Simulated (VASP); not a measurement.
**SrMn2As2: how cutoff and mesh change the moments**

How far do the magnetic moments of SrMn2As2 depend on cutoff and mesh? The starting structure is a computed structure from the Materials Project. The reference starts from antiferromagnetic moments, in one pattern that fits into this cell.

Method: Kohn-Sham DFT with plane waves and PAW; PBEsol, in VASP 6.6.1.

## (1) The structure

The structure is trigonal, space group P-3m1 (No. 164). The conventional cell has a = 4.076 Å, b = 4.076 Å, c = 7.351 Å, α = 90.00°, β = 90.00°, γ = 120.00°. Sr has 6 As at 3.14 Å nearest. Nearest to As lie 4 Mn at 2.43 to 2.48 Å and 3 Sr at 3.14 Å. Nearest to Mn lie 4 As at 2.43 to 2.48 Å. Farther neighbours are not listed.

## (2) Reference run

INCAR reads:

```
SYSTEM = SrMn2As2
PREC = Accurate
ENCUT = 400
EDIFF = 1E-06
NELM = 150
ISMEAR = 1
SIGMA = 0.1
LREAL = .FALSE.
ALGO = Normal
GGA = PS
NBANDS = 31
ISPIN = 2
MAGMOM = 0 0 0 4 -4
LMAXMIX = 4
LORBIT = 11
LWAVE = .FALSE.
LCHARG = .FALSE.
KPAR = 4
```

POSCAR reads:

```
SrMn2As2
1.0
    4.0763099881      0.0000000000      0.0000000000
   -2.0381549941      3.5301880034      0.0000000000
    0.0000000000      0.0000000000      7.3514670000
Sr As Mn
1 2 2
Direct
    0.0000000000      0.0000000000      0.0000000000
    0.3333333333      0.6666666667      0.2820430000
    0.6666666667      0.3333333333      0.7179570000
    0.3333333333      0.6666666667      0.6123170000
    0.6666666667      0.3333333333      0.3876830000
```

KPOINTS reads:

```
Automatic mesh
0
Gamma
8 8 4
0 0 0
```

The projector-augmented-wave data sets are Sr_sv, As and Mn_pv (PBE family, release 64).

On the command line:

```bash
mpirun -np 4 vasp_std
```

The program printed:

```text
[banner, memory and clock lines left out]
running    4 mpi-ranks, on    1 nodes
 distrk:  each k-point on    1 cores,    4 groups
 distr:  one band on    1 cores,    1 groups

 POSCAR found type information on POSCAR SrAsMn
 POSCAR found :  3 types and       5 ions
|                                                                             |
|               ----> ADVICE to this user running VASP <----                  |
|                                                                             |
|     You enforced a specific xc type in the INCAR file but a different       |
|     [... a line on the potential file left out ...]
|     I HOPE YOU KNOW WHAT YOU ARE DOING!                                     |
|                                                                             |

 LDA part: xc-table for (Slater+PW92), standard interpolation
 POSCAR, INCAR and KPOINTS ok, starting setup
 FFT: planning ... GRIDC
 FFT: planning ... GRID_SOFT
 FFT: planning ... GRID
 WAVECAR not read
 entering main loop
       N       E                     dE             d eps       ncg     rms          rms(c)
DAV:   1     0.388404346586E+03    0.38840E+03   -0.21507E+04  4788   0.127E+03
DAV:   2    -0.998305710056E+01   -0.39839E+03   -0.38108E+03  4548   0.374E+02
DAV:   3    -0.366279886788E+02   -0.26645E+02   -0.25854E+02  5378   0.100E+02
DAV:   4    -0.376583838886E+02   -0.10304E+01   -0.10247E+01  6927   0.168E+01
DAV:   5    -0.376821705053E+02   -0.23787E-01   -0.23773E-01  5545   0.216E+00    0.294E+01
DAV:   6    -0.403497226984E+02   -0.26676E+01   -0.71275E+01  5828   0.651E+01    0.312E+01
DAV:   7    -0.339437924737E+02    0.64059E+01   -0.44399E+01  5373   0.588E+01    0.135E+01
DAV:   8    -0.341057623531E+02   -0.16197E+00   -0.37880E+00  5172   0.104E+01    0.806E+00
DAV:   9    -0.339202805668E+02    0.18548E+00   -0.11792E+00  5826   0.878E+00    0.244E+00
DAV:  10    -0.339376463561E+02   -0.17366E-01   -0.19743E-01  6209   0.233E+00    0.909E-01
DAV:  11    -0.339433559119E+02   -0.57096E-02   -0.19114E-02  5320   0.105E+00    0.359E-01
DAV:  12    -0.339447556539E+02   -0.13997E-02   -0.47284E-03  5771   0.418E-01    0.190E-01
DAV:  13    -0.339447293326E+02    0.26321E-04   -0.77541E-04  5817   0.257E-01    0.735E-02
DAV:  14    -0.339447437592E+02   -0.14427E-04   -0.45330E-04  5822   0.132E-01    0.394E-02
DAV:  15    -0.339447474759E+02   -0.37167E-05   -0.32678E-05  4862   0.352E-02    0.210E-02
DAV:  16    -0.339447465282E+02    0.94770E-06   -0.75689E-06  5498   0.243E-02
   1 F= -.33944747E+02 E0= -.33943749E+02  d E =-.299251E-02  mag=    -0.0000
```

Run time: 47 s. Hardware: 4 MPI ranks of AMD EPYC 7R43, shared host; peak memory 1.1 GiB; 3.1 min of CPU time.

The logs omit lines about the potential files and the build; timing stands in the text.

Parts of OUTCAR (step 2):

```text
ion  position               nearest neighbor table
   1  0.000  0.000  0.000-   2 3.14   3 3.14   3 3.14   2 3.14   3 3.14   2 3.14   4 3.70   5 3.70
                             5 3.70   4 3.70   4 3.70   5 3.70
   2  0.333  0.667  0.282-   4 2.43   5 2.48   5 2.48   5 2.48   1 3.14   1 3.14   1 3.14
   3  0.667  0.333  0.718-   5 2.43   4 2.48   4 2.48   4 2.48   1 3.14   1 3.14   1 3.14
   4  0.333  0.667  0.612-   2 2.43   3 2.48   3 2.48   3 2.48   5 2.88   5 2.88   5 2.88   1 3.70
                             1 3.70   1 3.70
   5  0.667  0.333  0.388-   3 2.43   2 2.48   2 2.48   2 2.48   4 2.88   4 2.88   4 2.88   1 3.70
                             1 3.70   1 3.70

  LATTYP: Found a hexagonal cell.
 ALAT       =     4.0763099881
 C/A-ratio  =     1.8034612239

 Subroutine GETGRP returns: Found 12 space group operations
 (whereof 12 operations were pure point group operations)

The static configuration has the point symmetry D_3d.

 Found     35 irreducible k-points:

   k-points           NKPTS =     35   k-points in BZ     NKDIM =     35   number of bands    NBANDS=     31

   dimension x,y,z NGX =    28 NGY =   28 NGZ =   48
   dimension x,y,z NGXF=    56 NGYF=   56 NGZF=   96

   ENCUT  =  400.0 eV  29.40 Ry    5.42 a.u.   6.65  6.65 11.99*2*pi/ulx,y,z

   NELECT =      46.0000    total number of electrons

 k-points in reciprocal lattice and weights: Automatic mesh
   0.00000000  0.00000000  0.00000000       0.004
   0.12500000  0.00000000  0.00000000       0.023
   0.25000000  0.00000000  0.00000000       0.023
   0.37500000  0.00000000  0.00000000       0.023
   0.50000000  0.00000000  0.00000000       0.012
   0.12500000  0.12500000  0.00000000       0.023
   0.25000000  0.12500000  0.00000000       0.047
   0.37500000  0.12500000  0.00000000       0.047
   0.25000000  0.25000000  0.00000000       0.023
[...]
0.25000000  0.25000000  0.50000000       0.023
   0.37500000  0.25000000  0.50000000       0.023

 average (electrostatic) potential at core
       1 -35.9981       2 -48.9848       3 -48.9848       4 -69.5797       5 -69.5797

 E-fermi :   5.0841

 spin component 1
 k-point     1 :       0.0000    0.0000    0.0000
  band No.  band energies     occupation
    ...
     17       2.0113      1.00000
     18       2.0113      1.00000
     19       3.2143      1.00000
     20       3.2143      1.00000
     21       4.4270      1.00000
     22       5.3395     -0.00091
     23       5.3395     -0.00091
     24       6.1895     -0.00000
     25       6.1895     -0.00000
     26       6.2452     -0.00000
    ...

 k-point     2 :       0.1250    0.0000    0.0000
  band No.  band energies     occupation
    ...
     18       2.0243      1.00000
     19       3.0209      1.00000
     20       3.1993      1.00000
     21       4.3722      1.00000
     22       4.8274      1.00085
     23       5.1270      0.17142
     24       5.5917     -0.00000
     25       6.1718     -0.00000
     26       6.5788     -0.00000
     27       6.9425     -0.00000
    ...

 k-point     3 :       0.2500    0.0000    0.0000
  band No.  band energies     occupation
    ...
     19       2.7469      1.00000
     20       3.1656      1.00000
     21       3.8295      1.00000
     22       4.2653      1.00000
     23       4.6176      1.00000
     24       5.1441      0.07983
     25       6.1458     -0.00000
     26       6.2598     -0.00000
     27       6.8402     -0.00000
     28       7.1632      0.00000
    ...

 k-point     4 :       0.3750    0.0000    0.0000
  band No.  band energies     occupation
    ...
     20       3.1354      1.00000
     21       3.2318      1.00000
     22       3.8959      1.00000
     23       4.1113      1.00000
     24       4.9433      1.03147
     25       5.9702     -0.00000
     26       6.0668     -0.00000
     27       6.1793     -0.00000
     28       6.9094     -0.00000
     29       7.9315      0.00000
    ...

 k-point     5 :       0.5000    0.0000    0.0000
  band No.  band energies     occupation
    ...
     20       2.9534      1.00000
     21       3.1246      1.00000
     22       3.6674      1.00000
     23       3.8864      1.00000
     24       4.9223      1.02223
     25       5.8196     -0.00000
     26       5.9719     -0.00000
     27       6.0101     -0.00000
     28       6.8416     -0.00000
     29       7.9331      0.00000
    ...

 k-point     6 :       0.1250    0.1250    0.0000
  band No.  band energies     occupation
    ...
     19       2.8305      1.00000
     20       3.1189      1.00000
     21       4.1633      1.00000
     22       4.2074      1.00000
     23       4.7192      1.00000
     24       5.3040     -0.00399
     25       6.1158     -0.00000
     26       6.4318     -0.00000
     27       6.8814     -0.00000
     28       7.1543      0.00000
    ...

  Total        0.5977992      0.5977992     -2.1973496     -0.0000000      0.0000000      0.0000000
  in kB        9.0537152      9.0537152    -33.2790318     -0.0000000      0.0000000      0.0000000
  external PRESSURE =      -5.0572005 kB  Pullay stress =       0.0000000 kB

  energy-cutoff  :      400.00
  volume of cell :      105.79
      direct lattice vectors                 reciprocal lattice vectors
     4.076309988  0.000000000  0.000000000     0.245319910  0.141635516  0.000000000
    -2.038154994  3.530188003  0.000000000     0.000000000  0.283271032  0.000000000
     0.000000000  0.000000000  7.351467000     0.000000000  0.000000000  0.136027272

 POSITION                                       TOTAL-FORCE (eV/Angst)
 -----------------------------------------------------------------------------------
      0.00000      0.00000      0.00000         0.000000      0.000000      0.000000
     -0.00000      2.35346      2.07343         0.000000      0.000000      0.001372
      2.03815      1.17673      5.27804         0.000000     -0.000000     -0.001372
     -0.00000      2.35346      4.50143        -0.000000     -0.000000     -0.332911
      2.03815      1.17673      2.85004        -0.000000      0.000000      0.332911
 -----------------------------------------------------------------------------------
    total drift:                               -0.000000      0.000000      0.000000

  FREE ENERGIE OF THE ION-ELECTRON SYSTEM (eV)
  ---------------------------------------------------
  free  energy   TOTEN  =       -33.9447465282 eV

  energy  without entropy=      -33.9417540194  energy(sigma->0) =      -33.94374903

 total charge
# of ion       s       p       d       tot
------------------------------------------
    1        2.014   5.744   0.247   8.005
    2        1.203   1.640   0.041   2.884
    3        1.203   1.640   0.041   2.884
    4        0.296   6.264   5.032  11.592
    5        0.296   6.264   5.032  11.592
--------------------------------------------------
tot          5.012  21.552  10.393  36.958

 magnetization (x)
# of ion       s       p       d       tot
------------------------------------------
    1        0.000   0.000   0.000   0.000
    2        0.000   0.028  -0.010   0.019
    3       -0.000  -0.028   0.010  -0.019
    4        0.040   0.053   3.323   3.416
    5       -0.040  -0.053  -3.323  -3.416
--------------------------------------------------
tot          0.000   0.000   0.000   0.000

[... 1 further part left out ...]
```

The run shows no gap at this level; if that holds and bands cross the Fermi level widely, this k-mesh is coarse for it. The PAW data sets were made with PBE, which is usual practice but a small mismatch for other functionals.

Reference: the moments inside the Mn spheres have a mean size of 3.42 μB, and the cell carries 0.00 μB, with no gap.

## (3) Run with a 4×4×2 mesh

Against step 2 the input has a 4×4×2 mesh.

INCAR is that of step 2.

POSCAR is that of step 2.

KPOINTS reads:

```
Automatic mesh
0
Gamma
4 4 2
0 0 0
```

On the command line:

```bash
mpirun -np 4 vasp_std
```

The program printed:

```text
[banner, memory and clock lines left out]
running    4 mpi-ranks, on    1 nodes
[...]
[... a notice as in an earlier step ...]

 LDA part: xc-table for (Slater+PW92), standard interpolation
 POSCAR, INCAR and KPOINTS ok, starting setup
[...]
entering main loop
       N       E                     dE             d eps       ncg     rms          rms(c)
DAV:   1     0.385077609038E+03    0.38508E+03   -0.21501E+04  1120   0.126E+03
DAV:   3    -0.365126242062E+02   -0.27513E+02   -0.26650E+02  1234   0.995E+01
DAV:   4    -0.376453065362E+02   -0.11327E+01   -0.11244E+01  1572   0.177E+01
DAV:   5    -0.376785966051E+02   -0.33290E-01   -0.33266E-01  1308   0.257E+00    0.293E+01
[...]
DAV:  14    -0.339551929781E+02   -0.13932E-04   -0.29600E-04  1316   0.114E-01    0.320E-02
DAV:  15    -0.339551951857E+02   -0.22075E-05   -0.23046E-05  1054   0.290E-02    0.179E-02
DAV:  16    -0.339551944279E+02    0.75778E-06   -0.56084E-06  1066   0.221E-02
   1 F= -.33955194E+02 E0= -.33955066E+02  d E =-.386534E-03  mag=     0.0000
```

Elapsed: 15 s, on 4 MPI ranks; peak memory 0.81 GiB; 56 s of CPU time.

From OUTCAR (step 3):

```text
  Total        0.3835483      0.3835483     -2.1024729     -0.0000000      0.0000000      0.0000000
  in kB        5.8088688      5.8088688    -31.8421171     -0.0000000      0.0000000      0.0000000
  external PRESSURE =      -6.7414598 kB  Pullay stress =       0.0000000 kB

 POSITION                                       TOTAL-FORCE (eV/Angst)
 -----------------------------------------------------------------------------------
      0.00000      0.00000      0.00000        -0.000000      0.000000      0.000000
     -0.00000      2.35346      2.07343        -0.000000      0.000000      0.029027
      2.03815      1.17673      5.27804        -0.000000     -0.000000     -0.029027
     -0.00000      2.35346      4.50143         0.000000      0.000000     -0.302040
      2.03815      1.17673      2.85004         0.000000     -0.000000      0.302040
 -----------------------------------------------------------------------------------
    total drift:                               -0.000000      0.000000      0.000000

  FREE ENERGIE OF THE ION-ELECTRON SYSTEM (eV)
  ---------------------------------------------------
  free  energy   TOTEN  =       -33.9551944279 eV

  energy  without entropy=      -33.9548078941  energy(sigma->0) =      -33.95506558

 magnetization (x)
# of ion       s       p       d       tot
------------------------------------------
    1        0.000   0.000   0.000   0.000
    2        0.001   0.028  -0.009   0.019
    3       -0.001  -0.028   0.009  -0.019
    4        0.039   0.053   3.323   3.415
    5       -0.039  -0.053  -3.323  -3.415
--------------------------------------------------
tot          0.000   0.000   0.000   0.000

[... 1 part as in an earlier step ...]

[... 2 further parts left out ...]
[key lines of the parts left out:]
E-fermi :   5.0973
```

The log as kept lacks single lines of electronic cycles.

A 4×4×2 mesh: the moments inside the Mn spheres have a mean size of 3.42 μB, and the cell carries 0.00 μB, with no gap.

(Part 1 of 2 ends here.)

[Lines on the potential files, build, host, timing and source positions are cut from VASP's logs without a mark.]

[Logs are printed without paths, hosts, clocks, repeated set-up lines and the standing remarks that a program may print on its own settings, such as how far it seeks lower states.]

[Hosts, paths, dates, database ids (printed as entryN), source tags and the programs' standing remarks are cut or masked in the printed files.]
